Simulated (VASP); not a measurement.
# WSe2 (P6_3/mmc) in VASP: single point with PBEsol

Aim: the single point of WSe2 with PBEsol.

Program: VASP 6.6.1. These are calculated values, not measurements. Logs are shortened: lines on timing, memory, paths and dates and some standing lists are left out, and cuts for length are marked.

**Experimental background.**

From “Time-resolved XUV ARPES with tunable 24–33 eV laser pulses at 30 meV resolution”, 2019, pmc:6684652, for a bulk crystal of WSe2: band gap 1.3 eV (indirect).

The runs below are set against these values where they give the same quantity.

**1. The crystal as given**

It takes space group P6_3/mmc (No. 194, hexagonal). Conventional cell: a = 3.290 Å, b = 3.290 Å, c = 12.970 Å, α = 90.00°, β = 90.00°, γ = 120.00°. Around W (site symmetry -6m2) lie 6 Se at 2.53 Å. Se (site symmetry 3m) has 3 W at 2.53 Å as nearest neighbours.

**2. Single point, PBEsol**

Input file INCAR:

```
ALGO = Normal
EDIFF = 1E-6
ENCUT = 520
GGA = PS
ISIF = 2
ISMEAR = 0
LASPH = T
LCHARG = F
LREAL = F
LUSENCCL = F
LWAVE = F
NBANDS = 35
NELM = 80
PREC = Accurate
SIGMA = 0.01
```

Input file KPOINTS:

```
k-points
0
Gamma
  6 6 2
```

Input file POSCAR:

```
WSe2
1.0
    3.2900000000      0.0000000000      0.0000000000
   -1.6450000000      2.8492235785      0.0000000000
    0.0000000000      0.0000000000     12.9700000000
W Se
2 4
Direct
    0.3333333333      0.6666666667      0.2500000000
    0.6666666667      0.3333333333      0.7500000000
    0.3333333333      0.6666666667      0.6210000000
    0.6666666667      0.3333333333      0.1210000000
    0.3333333333      0.6666666667      0.8790000000
    0.6666666667      0.3333333333      0.3790000000
```

Potentials or basis: VASP PAW PBE potentials, release 64 (W_sv, Se).

Started as:

```bash
$ cat potpaw_PBE.64/W_sv/POTCAR potpaw_PBE.64/Se/POTCAR > POTCAR
$ mpirun -np 1 vasp_std > vasp.out
```

OUTCAR:

```text
EDIFF = 1E-6
   ENCUT = 520
   GGA = PS
   ISIF = 2
   ISMEAR = 0
   LASPH = T
   LREAL = F
   NELM = 80
   PREC = Accurate

 ion  position               nearest neighbor table
   1  0.333  0.667  0.250-   4 2.53   6 2.53   4 2.53   6 2.53   4 2.53   6 2.53
   2  0.667  0.333  0.750-   3 2.53   5 2.53   3 2.53   5 2.53   3 2.53   5 2.53
   3  0.333  0.667  0.621-   2 2.53   2 2.53   2 2.53
   4  0.667  0.333  0.121-   1 2.53   1 2.53   1 2.53
   5  0.333  0.667  0.879-   2 2.53   2 2.53   2 2.53
   6  0.667  0.333  0.379-   1 2.53   1 2.53   1 2.53

  LATTYP: Found a hexagonal cell.
 ALAT       =     3.2900000000
 C/A-ratio  =     3.9422492401

  Lattice vectors:

 A1 = (   3.2900000000,   0.0000000000,   0.0000000000)
 A2 = (  -1.6450000000,   2.8492235785,   0.0000000000)
 A3 = (   0.0000000000,   0.0000000000,  12.9700000000)

Analysis of symmetry for initial positions (statically):
=====================================================================
 Subroutine PRICEL returns:
 Original cell was already a primitive cell.

 Routine SETGRP: Setting up the symmetry group for a
 hexagonal supercell.

 Subroutine GETGRP returns: Found 24 space group operations
 (whereof 12 operations were pure point group operations)
 out of a pool of 24 trial point group operations.

The static configuration has the point symmetry D_3d.
 The point group associated with its full space group is D_6h.

Analysis of symmetry for dynamics (positions and initial velocities):
=====================================================================
 Subroutine PRICEL returns:
 Original cell was already a primitive cell.

 Routine SETGRP: Setting up the symmetry group for a
 hexagonal supercell.

 Subroutine GETGRP returns: Found 24 space group operations
 (whereof 12 operations were pure point group operations)
 out of a pool of 24 trial point group operations.

The dynamic configuration has the point symmetry D_3d.
 The point group associated with its full space group is D_6h.

 Subroutine INISYM returns: Found 24 space group operations
 (whereof 12 operations are pure point group operations),
 and found     1 'primitive' translations

----------------------------------------------------------------------------------------

                                     Primitive cell

  volume of cell :     121.5801

  direct lattice vectors                    reciprocal lattice vectors
     3.290000000  0.000000000  0.000000000     0.303951368  0.175486404 -0.000000000
    -1.645000000  2.849223579  0.000000000     0.000000000  0.350972808  0.000000000
     0.000000000  0.000000000 12.970000000     0.000000000 -0.000000000  0.077101002

  length of vectors
     3.290000000  3.290000000 12.970000000     0.350972808  0.350972808  0.077101002

  position of ions in fractional coordinates (direct lattice)
     0.333333333  0.666666667  0.250000000
     0.666666667  0.333333333  0.750000000
     0.333333333  0.666666667  0.621000000
     0.666666667  0.333333333  0.121000000
     0.333333333  0.666666667  0.879000000
     0.666666667  0.333333333  0.379000000

  ion indices of the primitive-cell ions
   primitive index   ion index
                 1           1
                 2           2
                 3           3
                 4           4
                 5           5
                 6           6

----------------------------------------------------------------------------------------

 KPOINTS: k-points

Automatic generation of k-mesh.
 Grid dimensions read from file:
 generate k-points for:    6    6    2

 Generating k-lattice:

  Cartesian coordinates                     Fractional coordinates (reciprocal lattice)
     0.050658561  0.029247734 -0.000000000     0.166666667  0.000000000  0.000000000
     0.000000000  0.058495468  0.000000000     0.000000000  0.166666667  0.000000000
     0.000000000 -0.000000000  0.038550501     0.000000000  0.000000000  0.500000000

  Length of vectors
     0.058495468  0.058495468  0.038550501

  Shift w.r.t. Gamma in fractional coordinates (k-lattice)
     0.000000000  0.000000000  0.000000000

 Subroutine IBZKPT returns following result:
 ===========================================

 Found     14 irreducible k-points:

 Following reciprocal coordinates:
            Coordinates               Weight
  0.000000  0.000000  0.000000      1.000000
  0.166667  0.000000  0.000000      6.000000
  0.333333  0.000000  0.000000      6.000000
  0.500000  0.000000  0.000000      3.000000
  0.166667  0.166667  0.000000      6.000000
  0.333333  0.166667  0.000000     12.000000
  0.333333  0.333333  0.000000      2.000000
  0.000000  0.000000  0.500000      1.000000
  0.166667  0.000000  0.500000      6.000000
  0.333333  0.000000  0.500000      6.000000
  0.500000  0.000000  0.500000      3.000000
  0.166667  0.166667  0.500000      6.000000
  0.333333  0.166667  0.500000     12.000000
  0.333333  0.333333  0.500000      2.000000
   k-points           NKPTS =     14   k-points in BZ     NKDIM =     14   number of bands    NBANDS=     35
   number of dos      NEDOS =    301   number of ions     NIONS =      6
   total plane-waves  NPLWV =  55296
   dimension x,y,z NGX =    24 NGY =   24 NGZ =   96
   dimension x,y,z NGXF=    48 NGYF=   48 NGZF=  192
   ions per type =               2   4
   NGX,Y,Z   is equivalent  to a cutoff of  12.13, 12.13, 12.31 a.u.
   NGXF,Y,Z  is equivalent  to a cutoff of  24.25, 24.25, 24.61 a.u.
 SYSTEM =  unknown system
   PREC   = accura    normal or accurate (medium, high low for compatibility)
   ISTART =      0    job   : 0-new  1-cont  2-samecut
   ICHARG =      2    charge: 1-file 2-atom 10-const
   ISPIN  =      1    spin polarized calculation?
   LNONCOLLINEAR =      F non collinear calculations
   LSORBIT =      F    spin-orbit coupling
   LASPH  =      T    aspherical Exc in radial PAW
   ENCUT  =  520.0 eV  38.22 Ry    6.18 a.u.   6.12  6.12 24.12*2*pi/ulx,y,z
   NELM   =     80;   NELMIN=  2; NELMDL= -5     # of ELM steps
   EDIFF  = 0.1E-05   stopping-criterion for ELM
   LREAL  =      F    real-space projection
   EDIFFG = 0.1E-04   stopping-criterion for IOM
   NSW    =      0    number of steps for IOM
   IBRION =     -1    ionic relax: 0-MD 1-quasi-New 2-CG
   NFREE  =      0    steps in history (QN), initial steepest desc. (CG)
   ISIF   =      2    stress and relaxation
   ISYM   =      2    0-nonsym 1-usesym 2-fastsym
   POTIM  = 0.5000    time-step for ionic-motion
   TEBEG  =    0.0;   TEEND  =   0.0 temperature during run
   PSTRESS=    0.0 pullay stress
   NELECT =      52.0000    total number of electrons
   NUPDOWN=      -1.0000    fix difference up-down
   EMIN   =  10.00;   EMAX   =-10.00  energy-range for DOS
   EFERMI =   0.00;   METHOD = LEGACY
   ISMEAR =     0;   SIGMA  =   0.01  broadening in eV -4-tet -1-fermi 0-gaus
   EFERMI_NEDOS =   21; number of points for ismear=-14 and -15
   IALGO  =     38    algorithm
   IMIX   =      4    mixing-type and parameters
     AMIX     =   0.40;   BMIX     =  1.00
     AMIX_MAG =   1.60;   BMIX_MAG =  1.00
  volume/ion in A,a.u.               =      20.26       136.74
  Fermi-wavevector in a.u.,A,eV,Ry     =   1.233451  2.330884 20.699914  1.521401
  Thomas-Fermi vector in A             =   2.368180
   LORBIT       =      0    0 simple, 1 ext, 2 COOP (PROOUT), +10 PAW based schemes
   GGA     = PS    functional components
   LHFCALC =     F    Hartree Fock is set to
   AEXX    =    0.0000 exact exchange contribution
   IVDW    =     0    specifies the selected vdW correction
   LEPSILON=     F    determine dielectric tensor
   LRPA    =     F    only Hartree local field effects (RPA)
 non-spin polarized calculation
 Gauss-broadening in eV      SIGMA  =   0.01
  energy-cutoff  :      520.00
  volume of cell :      121.58
 maximum number of plane-waves:      3324
   NGX = 13   NGY = 13   NGZ = 49

 number of electron      51.9999991 magnetization

 Free energy of the ion-electron system (eV)
  ---------------------------------------------------
  ext. energy  EPLUGINS =         0.00000000
  ---------------------------------------------------
  free energy    TOTEN  =       -46.53949409 eV

  energy without entropy =      -46.53949409  energy(sigma->0) =      -46.53949409

 E-fermi :   6.1778     XC(G=0): -10.9110

 val. band max:        6.1334228733   @ k =   0.0000   0.0000   0.0000
 cond. band min:       7.0686621115   @ k =   0.1667   0.1667   0.0000
 fundamental gap:      0.9352392381
 Fermi energy:         6.1778229485

 k-point     1 :       0.0000    0.0000    0.0000
  band No.  band energies     occupation
      1     -68.1562      2.00000
      2     -68.1562      2.00000
      3     -32.4082      2.00000
      4     -32.4081      2.00000
      5     -32.2726      2.00000
      6     -32.2726      2.00000
[... 27 lines left out ...]
     34       9.0893      0.00000
     35      10.5408      0.00000

 k-point     2 :       0.1667    0.0000    0.0000
  band No.  band energies     occupation
      1     -68.1537      2.00000
      2     -68.1536      2.00000
      3     -32.3968      2.00000
      4     -32.3968      2.00000
      5     -32.3318      2.00000
      6     -32.3318      2.00000
[... 27 lines left out ...]
     34       9.4885      0.00000
     35      12.1155      0.00000

 k-point     3 :       0.3333    0.0000    0.0000
  band No.  band energies     occupation
      1     -68.1485      2.00000
      2     -68.1485      2.00000
      3     -32.4484      2.00000
      4     -32.4484      2.00000
      5     -32.3741      2.00000
      6     -32.3741      2.00000
[... 27 lines left out ...]
     34      10.2945      0.00000
     35      11.4460      0.00000

 k-point     4 :       0.5000    0.0000    0.0000
  band No.  band energies     occupation
      1     -68.1459      2.00000
      2     -68.1459      2.00000
      3     -32.5058      2.00000
      4     -32.5058      2.00000
      5     -32.3627      2.00000
      6     -32.3626      2.00000
[... 27 lines left out ...]
     34      10.2871      0.00000
     35      10.4772      0.00000

 k-point     5 :       0.1667    0.1667    0.0000
  band No.  band energies     occupation
      1     -68.1498      2.00000
      2     -68.1498      2.00000
      3     -32.4086      2.00000
      4     -32.4086      2.00000
      5     -32.3798      2.00000
      6     -32.3797      2.00000
[... 258 lines left out ...]
 k-point    12 :       0.1667    0.1667    0.5000
  band No.  band energies     occupation
      1     -68.1498      2.00000
      2     -68.1498      2.00000
      3     -32.4086      2.00000
      4     -32.4086      2.00000
      5     -32.3798      2.00000
      6     -32.3798      2.00000
[... 27 lines left out ...]
     34      10.1535      0.00000
     35      12.9797      0.00000

 k-point    13 :       0.3333    0.1667    0.5000
  band No.  band energies     occupation
      1     -68.1459      2.00000
      2     -68.1459      2.00000
      3     -32.4766      2.00000
      4     -32.4766      2.00000
      5     -32.3627      2.00000
      6     -32.3627      2.00000
[... 27 lines left out ...]
     34      10.1891      0.00000
     35      11.5848      0.00000

 k-point    14 :       0.3333    0.3333    0.5000
  band No.  band energies     occupation
      1     -68.1446      2.00000
      2     -68.1446      2.00000
      3     -32.4476      2.00000
      4     -32.4476      2.00000
      5     -32.4232      2.00000
      6     -32.4232      2.00000
[... 27 lines left out ...]
     34      10.4664      0.00000
     35      12.2560      0.00000

------------------------ aborting loop because EDIFF is reached ----------------------------------------

  FORCE on cell =-STRESS in cart. coord.  units (eV):
  Direction    XX          YY          ZZ          XY          YZ          ZX
  --------------------------------------------------------------------------------------
  -------------------------------------------------------------------------------------
  Total       -0.9461433     -0.9461433     -0.0227864      0.0000000      0.0000000      0.0000000
  in kB      -12.4682389    -12.4682389     -0.3002777      0.0000000      0.0000000      0.0000000
  external PRESSURE =      -8.4122518 kB  Pullay stress =       0.0000000 kB

 VOLUME and BASIS-vectors are now :
 -----------------------------------------------------------------------------
  energy-cutoff  :      520.00
  volume of cell :      121.58
      direct lattice vectors                 reciprocal lattice vectors
     3.290000000  0.000000000  0.000000000     0.303951368  0.175486404 -0.000000000
    -1.645000000  2.849223579  0.000000000     0.000000000  0.350972808  0.000000000
     0.000000000  0.000000000 12.970000000     0.000000000 -0.000000000  0.077101002

 POSITION                                       TOTAL-FORCE (eV/Angst)
 -----------------------------------------------------------------------------------
     -0.00000      1.89948      3.24250        -0.000000     -0.000000      0.000000
      1.64500      0.94974      9.72750         0.000000     -0.000000      0.000000
     -0.00000      1.89948      8.05437         0.000000      0.000000      0.068199
      1.64500      0.94974      1.56937         0.000000      0.000000      0.068199
     -0.00000      1.89948     11.40063         0.000000      0.000000     -0.068199
      1.64500      0.94974      4.91563        -0.000000      0.000000     -0.068199
 -----------------------------------------------------------------------------------
    total drift:                               -0.000000      0.000000     -0.000000

  FREE ENERGIE OF THE ION-ELECTRON SYSTEM (eV)
  ---------------------------------------------------
  free  energy   TOTEN  =       -46.5394940935 eV

  energy  without entropy=      -46.5394940935  energy(sigma->0) =      -46.53949409
```

Wall time 49 s (1 × NVIDIA H100 80GB with 1 thread of AMD EPYC 7R13 (Zen 3), shared host); peak memory 1.3 GiB.

What came out:

| Property | Result |
| --- | --- |
| Free energy | -46.5395 eV |
| Pressure | -0.8 GPa |
| Largest force | 0.068 eV/Å |
| Band gap on the k mesh | 0.94 eV, indirect (least direct gap 1.51 eV) |

Forces on the atoms (eV/Å):
```
W    0.000  0.000  0.000
W    0.000  0.000  0.000
Se   0.000  0.000  0.068
Se   0.000  0.000  0.068
Se   0.000  0.000 -0.068
Se   0.000  0.000 -0.068
```

Stress tensor (GPa, compression positive):
```
-1.25  0.00  0.00
 0.00 -1.25  0.00
 0.00  0.00 -0.03
```

Caveat: the PAW data sets were made with another functional, which shifts forces and pressure a little; spin-orbit coupling is left out, which moves the levels of the heavy elements; this functional lacks dispersion, which binds the layers, so the pressure and a relaxed spacing across them are unreliable.

**3. Comparison with measurements**

Step 2. Measured gap of WSe2: 1.3 eV (indirect; “Time-resolved XUV ARPES with tunable 24–33 eV laser pulses at 30 meV resolution”, 2019, pmc:6684652). This calculation gives 0.94 eV (-0.36 eV). Spin-orbit coupling on Se, W is left out. The value is that of PBEsol on a finite k mesh, which can miss the band edges, without temperature or zero-point motion. Semilocal functionals fall short of measured gaps as a rule.
